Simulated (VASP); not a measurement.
**LuSe: equation of state with PBE**

The system is LuSe.

```
Lu Se
1.0
     0.00000    2.78800    2.78800
     2.78800    0.00000    2.78800
     2.78800    2.78800    0.00000
Lu Se
1 1
Direct
  0.00000 0.00000 0.00000
  0.50000 0.50000 0.50000
```

```
Program             : VASP 6.6.1
Task                : equation of state
Functional          : PBE
Potentials or basis : VASP PAW PBE potentials, release 64 (Lu, Se)
Cutoff              : 520 eV
k mesh              : 8 × 8 × 8
Occupations         : fermi-dirac, width 0.05 eV
Spin                : no spin polarisation
```

```yaml
Equilibrium_volume: 22.55 Å³/atom
Bulk_modulus: 82 GPa
Pressure_derivative_of_the_bulk_modulus: 4.7
```

Energy against volume, from the lowest point:
```tsv
volume (Å³/atom)	energy (meV/atom)
20.371	64.98
20.804	40.07
21.238	21.73
21.671	9.33
22.104	2.28
22.538	0.00
22.971	1.92
```

All runs of the series together: 3.8 min on 1 thread of Intel(R) Xeon(R) Platinum 8488C (Sapphire Rapids) (shared host).

The run has no spin-orbit coupling, so splittings on Lu are missing. PBE usually gives volumes a little too large and moduli too small.
